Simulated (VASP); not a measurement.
# CrTe2 (P-3m1) in VASP: single point with PBEsol+U

Aim: the single point of CrTe2 with PBEsol+U.

Program: VASP 6.6.1. These are calculated values, not measurements. Logs are shortened: lines on timing, memory, paths and dates and some standing lists are left out, and cuts for length are marked.

## (1) The cell of the first run

It takes space group P-3m1 (No. 164, trigonal). Conventional cell: a = 3.863 Å, b = 3.863 Å, c = 6.200 Å, α = 90.00°, β = 90.00°, γ = 120.00°. Cr (site symmetry -3m) has 6 Te at 2.71 Å within 3.6 Å. Within 3.6 Å of Te (site symmetry 3m) lie 3 Cr at 2.71 Å.

## (2) Single point, PBEsol+U, collinear spin, ferromagnetic start

Input file INCAR:

```
SYSTEM = CrTe2
  PREC = Accurate
  ENCUT = 520
  EDIFF = 1E-6
  ISMEAR = -1
  SIGMA = 0.05
  LREAL = .False.
  LASPH = .True.
  NELM = 150
  ALGO = Normal
  ISIF = 2
  LWAVE = .False.
  LCHARG = .False.
  ISPIN = 2
  MAGMOM = 3 0 0
  LORBIT = 11
  LMAXMIX = 4
  LDAU = .True.
  LDAUTYPE = 2
  LDAUL = 2 -1
  LDAUU = 3.5 0
  LDAUJ = 0 0
  LDAUPRINT = 1
  GGA = PS
  NBANDS = 23
```

Input file KPOINTS:

```
Automatic mesh
0
Gamma
  8 8 6
  0 0 0
```

Input file POSCAR:

```
CrTe2
1.0
    3.8632595901      0.0000000000      0.0000000000
   -1.9316297951      3.3456809465      0.0000000000
    0.0000000000      0.0000000000      6.1995532122
Cr Te
1 2
Direct
    0.0000000000      0.0000000000      0.5000000000
    0.3333333300      0.6666666700      0.2521245300
    0.6666666700      0.3333333300      0.7478754700
```

Potentials or basis: VASP PAW PBE potentials, release 64 (Cr_pv, Te).

On the command line:

```console
$ cat potpaw_PBE.64/Cr_pv/POTCAR potpaw_PBE.64/Te/POTCAR > POTCAR
$ mpirun -np 1 vasp_std > vasp.out
```

OUTCAR:

```text
SYSTEM = CrTe2
   PREC = Accurate
   ENCUT = 520
   EDIFF = 1E-6
   ISMEAR = -1
   LREAL = .False.
   LASPH = .True.
   NELM = 150
   ISIF = 2
   ISPIN = 2
   LORBIT = 11
   GGA = PS

 ion  position               nearest neighbor table
   1  0.000  0.000  0.500-   2 2.71   3 2.71   3 2.71   2 2.71   3 2.71   2 2.71
   2  0.333  0.667  0.252-   1 2.71   1 2.71   1 2.71
   3  0.667  0.333  0.748-   1 2.71   1 2.71   1 2.71

  LATTYP: Found a hexagonal cell.
 ALAT       =     3.8632595901
 C/A-ratio  =     1.6047467346

  Lattice vectors:

 A1 = (   3.8632595901,   0.0000000000,   0.0000000000)
 A2 = (  -1.9316297951,   3.3456809465,   0.0000000000)
 A3 = (   0.0000000000,   0.0000000000,   6.1995532122)

Analysis of symmetry for initial positions (statically):
=====================================================================
 Subroutine PRICEL returns:
 Original cell was already a primitive cell.

 Routine SETGRP: Setting up the symmetry group for a
 hexagonal supercell.

 Subroutine GETGRP returns: Found 12 space group operations
 (whereof 12 operations were pure point group operations)
 out of a pool of 24 trial point group operations.

The static configuration has the point symmetry D_3d.

Analysis of symmetry for dynamics (positions and initial velocities):
=====================================================================
 Subroutine PRICEL returns:
 Original cell was already a primitive cell.

 Routine SETGRP: Setting up the symmetry group for a
 hexagonal supercell.

 Subroutine GETGRP returns: Found 12 space group operations
 (whereof 12 operations were pure point group operations)
 out of a pool of 24 trial point group operations.

The dynamic configuration has the point symmetry D_3d.

Analysis of structural, dynamic, and magnetic symmetry:
=====================================================================
 Subroutine PRICEL returns:
 Original cell was already a primitive cell.

 Routine SETGRP: Setting up the symmetry group for a
 hexagonal supercell.

 Subroutine GETGRP returns: Found 12 space group operations
 (whereof 12 operations were pure point group operations)
 out of a pool of 24 trial point group operations.

The overall configuration has the point symmetry D_3d.

 Subroutine INISYM returns: Found 12 space group operations
 (whereof 12 operations are pure point group operations),
 and found     1 'primitive' translations

----------------------------------------------------------------------------------------

                                     Primitive cell

  volume of cell :      80.1307

  direct lattice vectors                    reciprocal lattice vectors
     3.863259590  0.000000000  0.000000000     0.258848772  0.149446408  0.000000000
    -1.931629795  3.345680946  0.000000000     0.000000000  0.298892816  0.000000000
     0.000000000  0.000000000  6.199553212     0.000000000  0.000000000  0.161301946

  length of vectors
     3.863259590  3.863259590  6.199553212     0.298892816  0.298892816  0.161301946

  position of ions in fractional coordinates (direct lattice)
     0.000000000  0.000000000  0.500000000
     0.333333330  0.666666670  0.252124530
     0.666666670  0.333333330  0.747875470

  ion indices of the primitive-cell ions
   primitive index   ion index
                 1           1
                 2           2
                 3           3

----------------------------------------------------------------------------------------

 KPOINTS: Automatic mesh

Automatic generation of k-mesh.
 Grid dimensions read from file:
 generate k-points for:    8    8    6
[... 68 lines left out ...]
   IBRION =     -1    ionic relax: 0-MD 1-quasi-New 2-CG
   NFREE  =      0    steps in history (QN), initial steepest desc. (CG)
   ISIF   =      2    stress and relaxation
   ISYM   =      2    0-nonsym 1-usesym 2-fastsym
   POTIM  = 0.5000    time-step for ionic-motion
   TEBEG  =    0.0;   TEEND  =   0.0 temperature during run
   PSTRESS=    0.0 pullay stress
   NELECT =      24.0000    total number of electrons
   NUPDOWN=      -1.0000    fix difference up-down
   EMIN   =  10.00;   EMAX   =-10.00  energy-range for DOS
   EFERMI =   0.00;   METHOD = LEGACY
   ISMEAR =    -1;   SIGMA  =   0.05  broadening in eV -4-tet -1-fermi 0-gaus
   EFERMI_NEDOS =   21; number of points for ismear=-14 and -15
   IALGO  =     38    algorithm
   IMIX   =      4    mixing-type and parameters
     AMIX     =   0.40;   BMIX     =  1.00
     AMIX_MAG =   1.60;   BMIX_MAG =  1.00
  volume/ion in A,a.u.               =      26.71       180.25
  Fermi-wavevector in a.u.,A,eV,Ry     =   1.095332  2.069877 16.323610  1.199751
  Thomas-Fermi vector in A             =   2.231653
   LORBIT       =     11    0 simple, 1 ext, 2 COOP (PROOUT), +10 PAW based schemes
 LDA+U is selected, type is set to LDAUTYPE =  2
   angular momentum for each species LDAUL =     2   -1
   U (eV)           for each species LDAUU =   3.5  0.0
   J (eV)           for each species LDAUJ =   0.0  0.0
   GGA     = PS    functional components
   LHFCALC =     F    Hartree Fock is set to
   AEXX    =    0.0000 exact exchange contribution
   IVDW    =     0    specifies the selected vdW correction
   LEPSILON=     F    determine dielectric tensor
   LRPA    =     F    only Hartree local field effects (RPA)
 spin polarized calculation
  energy-cutoff  :      520.00
  volume of cell :       80.13
 maximum number of plane-waves:      2182
 NGX is ok and might be reduce to    30
   NGX = 15   NGY = 15   NGZ = 23

atom =   1  type =  1  l = 2

 onsite density matrix

spin component  1

  0.7770 -0.0000  0.0000 -0.1565  0.0000
 -0.0000  0.6418 -0.0000 -0.0000 -0.1565
  0.0000 -0.0000  0.8807 -0.0000  0.0000
 -0.1565 -0.0000 -0.0000  0.6418  0.0000
  0.0000 -0.1565  0.0000  0.0000  0.7770

spin component  2

  0.0789  0.0000  0.0000  0.0701  0.0000
  0.0000  0.1292  0.0000 -0.0000  0.0701
  0.0000  0.0000  0.0285  0.0000  0.0000
  0.0701 -0.0000  0.0000  0.1292 -0.0000
  0.0000  0.0701  0.0000 -0.0000  0.0789

 occupancies and eigenvectors

  o =  0.0285  v =  0.0000  0.0000  0.0000  0.0000  0.0000 -0.0000  0.0000  1.0000  0.0000 -0.0000      0.0000  0.0000  0.0000  0.0000  0.0000  0.0000  0.0000  0.0000  0.0000  0.0000
  o =  0.0295  v =  0.0000  0.0000  0.0000  0.0000  0.0000 -0.7684  0.1970 -0.0000  0.5408 -0.2799      0.0000  0.0000  0.0000  0.0000  0.0000  0.0000  0.0000  0.0000  0.0000  0.0000
  o =  0.0295  v =  0.0000  0.0000  0.0000  0.0000  0.0000 -0.2799 -0.5408  0.0000  0.1970  0.7684      0.0000  0.0000  0.0000  0.0000  0.0000  0.0000  0.0000  0.0000  0.0000  0.0000
  o =  0.1785  v =  0.0000  0.0000  0.0000  0.0000  0.0000 -0.5408 -0.2798 -0.0000 -0.7684 -0.1969      0.0000  0.0000  0.0000  0.0000  0.0000  0.0000  0.0000  0.0000  0.0000  0.0000
  o =  0.1785  v =  0.0000  0.0000  0.0000  0.0000  0.0000  0.1969 -0.7684 -0.0000  0.2798 -0.5408      0.0000  0.0000  0.0000  0.0000  0.0000  0.0000  0.0000  0.0000  0.0000  0.0000
  o =  0.5389  v =  0.5161  0.2859 -0.0000  0.7852  0.1880  0.0000  0.0000  0.0000  0.0000  0.0000      0.0000  0.0000  0.0000  0.0000  0.0000  0.0000  0.0000  0.0000  0.0000  0.0000
  o =  0.5389  v = -0.1880  0.7852 -0.0000 -0.2859  0.5161  0.0000  0.0000  0.0000  0.0000  0.0000      0.0000  0.0000  0.0000  0.0000  0.0000  0.0000  0.0000  0.0000  0.0000  0.0000
  o =  0.8799  v =  0.7852 -0.1880 -0.0000 -0.5162  0.2859  0.0000  0.0000  0.0000  0.0000  0.0000      0.0000  0.0000  0.0000  0.0000  0.0000  0.0000  0.0000  0.0000  0.0000  0.0000
  o =  0.8799  v = -0.2859 -0.5162 -0.0000  0.1880  0.7852  0.0000  0.0000  0.0000  0.0000  0.0000      0.0000  0.0000  0.0000  0.0000  0.0000  0.0000  0.0000  0.0000  0.0000  0.0000
  o =  0.8807  v =  0.0000 -0.0000  1.0000 -0.0000  0.0000  0.0000  0.0000  0.0000  0.0000  0.0000      0.0000  0.0000  0.0000  0.0000  0.0000  0.0000  0.0000  0.0000  0.0000  0.0000

 number of electron      23.9999993 magnetization       2.7464532

 Free energy of the ion-electron system (eV)
  ---------------------------------------------------
  ext. energy  EPLUGINS =         0.00000000
  ---------------------------------------------------
  free energy    TOTEN  =       -15.31316771 eV

  energy without entropy =      -15.29948622  energy(sigma->0) =      -15.30632697

 E-fermi :   5.8265     XC(G=0):  -9.9083

 val. band max:        5.8236114720   @ k =   0.2500   0.0000   0.3333
 cond. band min:       5.8441433766   @ k =   0.3750  -0.0000   0.3333
 fundamental gap:      0.0205319046
 Fermi energy:         5.8265468861

 spin component 1

 k-point     1 :       0.0000    0.0000    0.0000
  band No.  band energies     occupation
      1     -37.7355      1.00000
      2     -37.7180      1.00000
      3     -37.7180      1.00000
      4      -6.2286      1.00000
      5      -4.3623      1.00000
      6       0.8889      1.00000
[... 1241 lines left out ...]
     22      15.5712      0.00000
     23      16.7918      0.00000

 [... further k-points ...]

------------------------ aborting loop because EDIFF is reached ----------------------------------------

  FORCE on cell =-STRESS in cart. coord.  units (eV):
  Direction    XX          YY          ZZ          XY          YZ          ZX
  --------------------------------------------------------------------------------------
  -------------------------------------------------------------------------------------
  Total       -0.0281506     -0.0281506     -0.2475281      0.0000000      0.0000000      0.0000000
  in kB       -0.5628589     -0.5628589     -4.9492145      0.0000000      0.0000000      0.0000000
  external PRESSURE =      -2.0249775 kB  Pullay stress =       0.0000000 kB

 VOLUME and BASIS-vectors are now :
 -----------------------------------------------------------------------------
  energy-cutoff  :      520.00
  volume of cell :       80.13
      direct lattice vectors                 reciprocal lattice vectors
     3.863259590  0.000000000  0.000000000     0.258848772  0.149446408  0.000000000
    -1.931629795  3.345680946  0.000000000     0.000000000  0.298892816  0.000000000
     0.000000000  0.000000000  6.199553212     0.000000000  0.000000000  0.161301946

 POSITION                                       TOTAL-FORCE (eV/Angst)
 -----------------------------------------------------------------------------------
      0.00000      0.00000      3.09978        -0.000000      0.000000      0.000000
     -0.00000      2.23045      1.56306         0.000000     -0.000000     -0.213383
      1.93163      1.11523      4.63649         0.000000      0.000000      0.213383
 -----------------------------------------------------------------------------------
    total drift:                                0.000000      0.000000      0.000000

  FREE ENERGIE OF THE ION-ELECTRON SYSTEM (eV)
  ---------------------------------------------------
  free  energy   TOTEN  =       -15.3131677091 eV

  energy  without entropy=      -15.2994862243  energy(sigma->0) =      -15.30632697

 total charge

# of ion       s       p       d       tot
------------------------------------------
    1        0.277   6.236   4.138  10.652
    2        1.387   1.955   0.034   3.377
    3        1.387   1.955   0.034   3.377
--------------------------------------------------
tot          3.052  10.147   4.207  17.406

 magnetization (x)

# of ion       s       p       d       tot
------------------------------------------
    1        0.041   0.031   3.263   3.335
    2       -0.009  -0.248   0.005  -0.251
    3       -0.009  -0.248   0.005  -0.251
--------------------------------------------------
tot          0.024  -0.465   3.274   2.833
```

It took 3.8 min on 1 thread of Intel Xeon Platinum 8259CL at 2.50GHz (Skylake/Cascade Lake), shared host; peak memory 0.32 GiB.

Results:

- Free energy: -15.3132 eV
- Pressure: -0.2 GPa
- Largest force: 0.213 eV/Å
- Net moment: 2.75 μB per cell
- Site moments: Cr +3.33; Te -0.25 μB
- Valence electrons inside the program's atomic spheres: Cr 10.65; Te 3.38

Forces in eV/Å, atoms in the order of the input:
```
Cr   0.000  0.000  0.000
Te   0.000  0.000 -0.213
Te   0.000  0.000  0.213
```

Stress tensor (GPa, compression positive):
```
-0.06  0.00  0.00
 0.00 -0.06  0.00
 0.00  0.00 -0.49
```

Levels at points of the mesh, in eV from the Fermi level:
Spin up:
| k point | band 12 | band 13 | band 14 | band 15 | band 16 | band 17 |
| --- | --- | --- | --- | --- | --- | --- |
| (0.00, 0.00, 0.00) | 1.25 | 1.25 | 1.60 | 2.56 | 2.56 | 4.96 |
| (0.50, 0.00, 0.00) | -1.70 | -1.21 | -1.14 | 1.42 | 2.73 | 4.73 |
| (0.00, 0.00, 0.50) | -0.79 | 0.99 | 0.99 | 2.94 | 2.94 | 5.36 |
| (0.50, 0.00, 0.50) | -1.57 | -0.72 | -0.40 | 1.96 | 2.34 | 4.52 |
Spin down:
| k point | band 7 | band 8 | band 9 | band 10 | band 11 | band 12 | band 13 | band 14 | band 15 | band 16 |
| --- | --- | --- | --- | --- | --- | --- | --- | --- | --- | --- |
| (0.00, 0.00, 0.00) | -0.91 | -0.91 | 1.06 | 1.06 | 1.37 | 2.97 | 2.97 | 3.21 | 4.48 | 4.48 |
| (0.50, 0.00, 0.00) | -3.22 | -2.32 | -1.42 | -1.23 | -0.75 | 2.21 | 3.51 | 3.79 | 4.35 | 4.92 |
| (0.00, 0.00, 0.50) | -1.78 | -0.78 | -0.78 | 0.78 | 0.78 | 2.96 | 2.96 | 3.50 | 4.84 | 4.84 |
| (0.50, 0.00, 0.50) | -4.18 | -1.20 | -1.16 | -0.78 | -0.48 | 2.26 | 3.63 | 3.82 | 4.45 | 4.88 |

Eigenvalues of the final occupation matrices:
```
    site  spin  trace               eigenvalues
site 1 d     1   3.72  0.54 0.54 0.88 0.88 0.88
site 1 d     2   0.44  0.03 0.03 0.03 0.18 0.18
```

Caveat: an empty level that is flat over the whole mesh can mark a ghost state of the potentials, or a narrow d or f band; the PAW data sets were made with another functional, which shifts forces and pressure a little; spin-orbit coupling is left out, which moves the levels of the heavy elements; this functional lacks dispersion, which binds layers or chains, so the pressure and a relaxed spacing across them are unreliable; a cell with one magnetic atom can't hold antiferromagnetic order, which such compounds often take; the U is typed as a test and isn't derived for this compound.
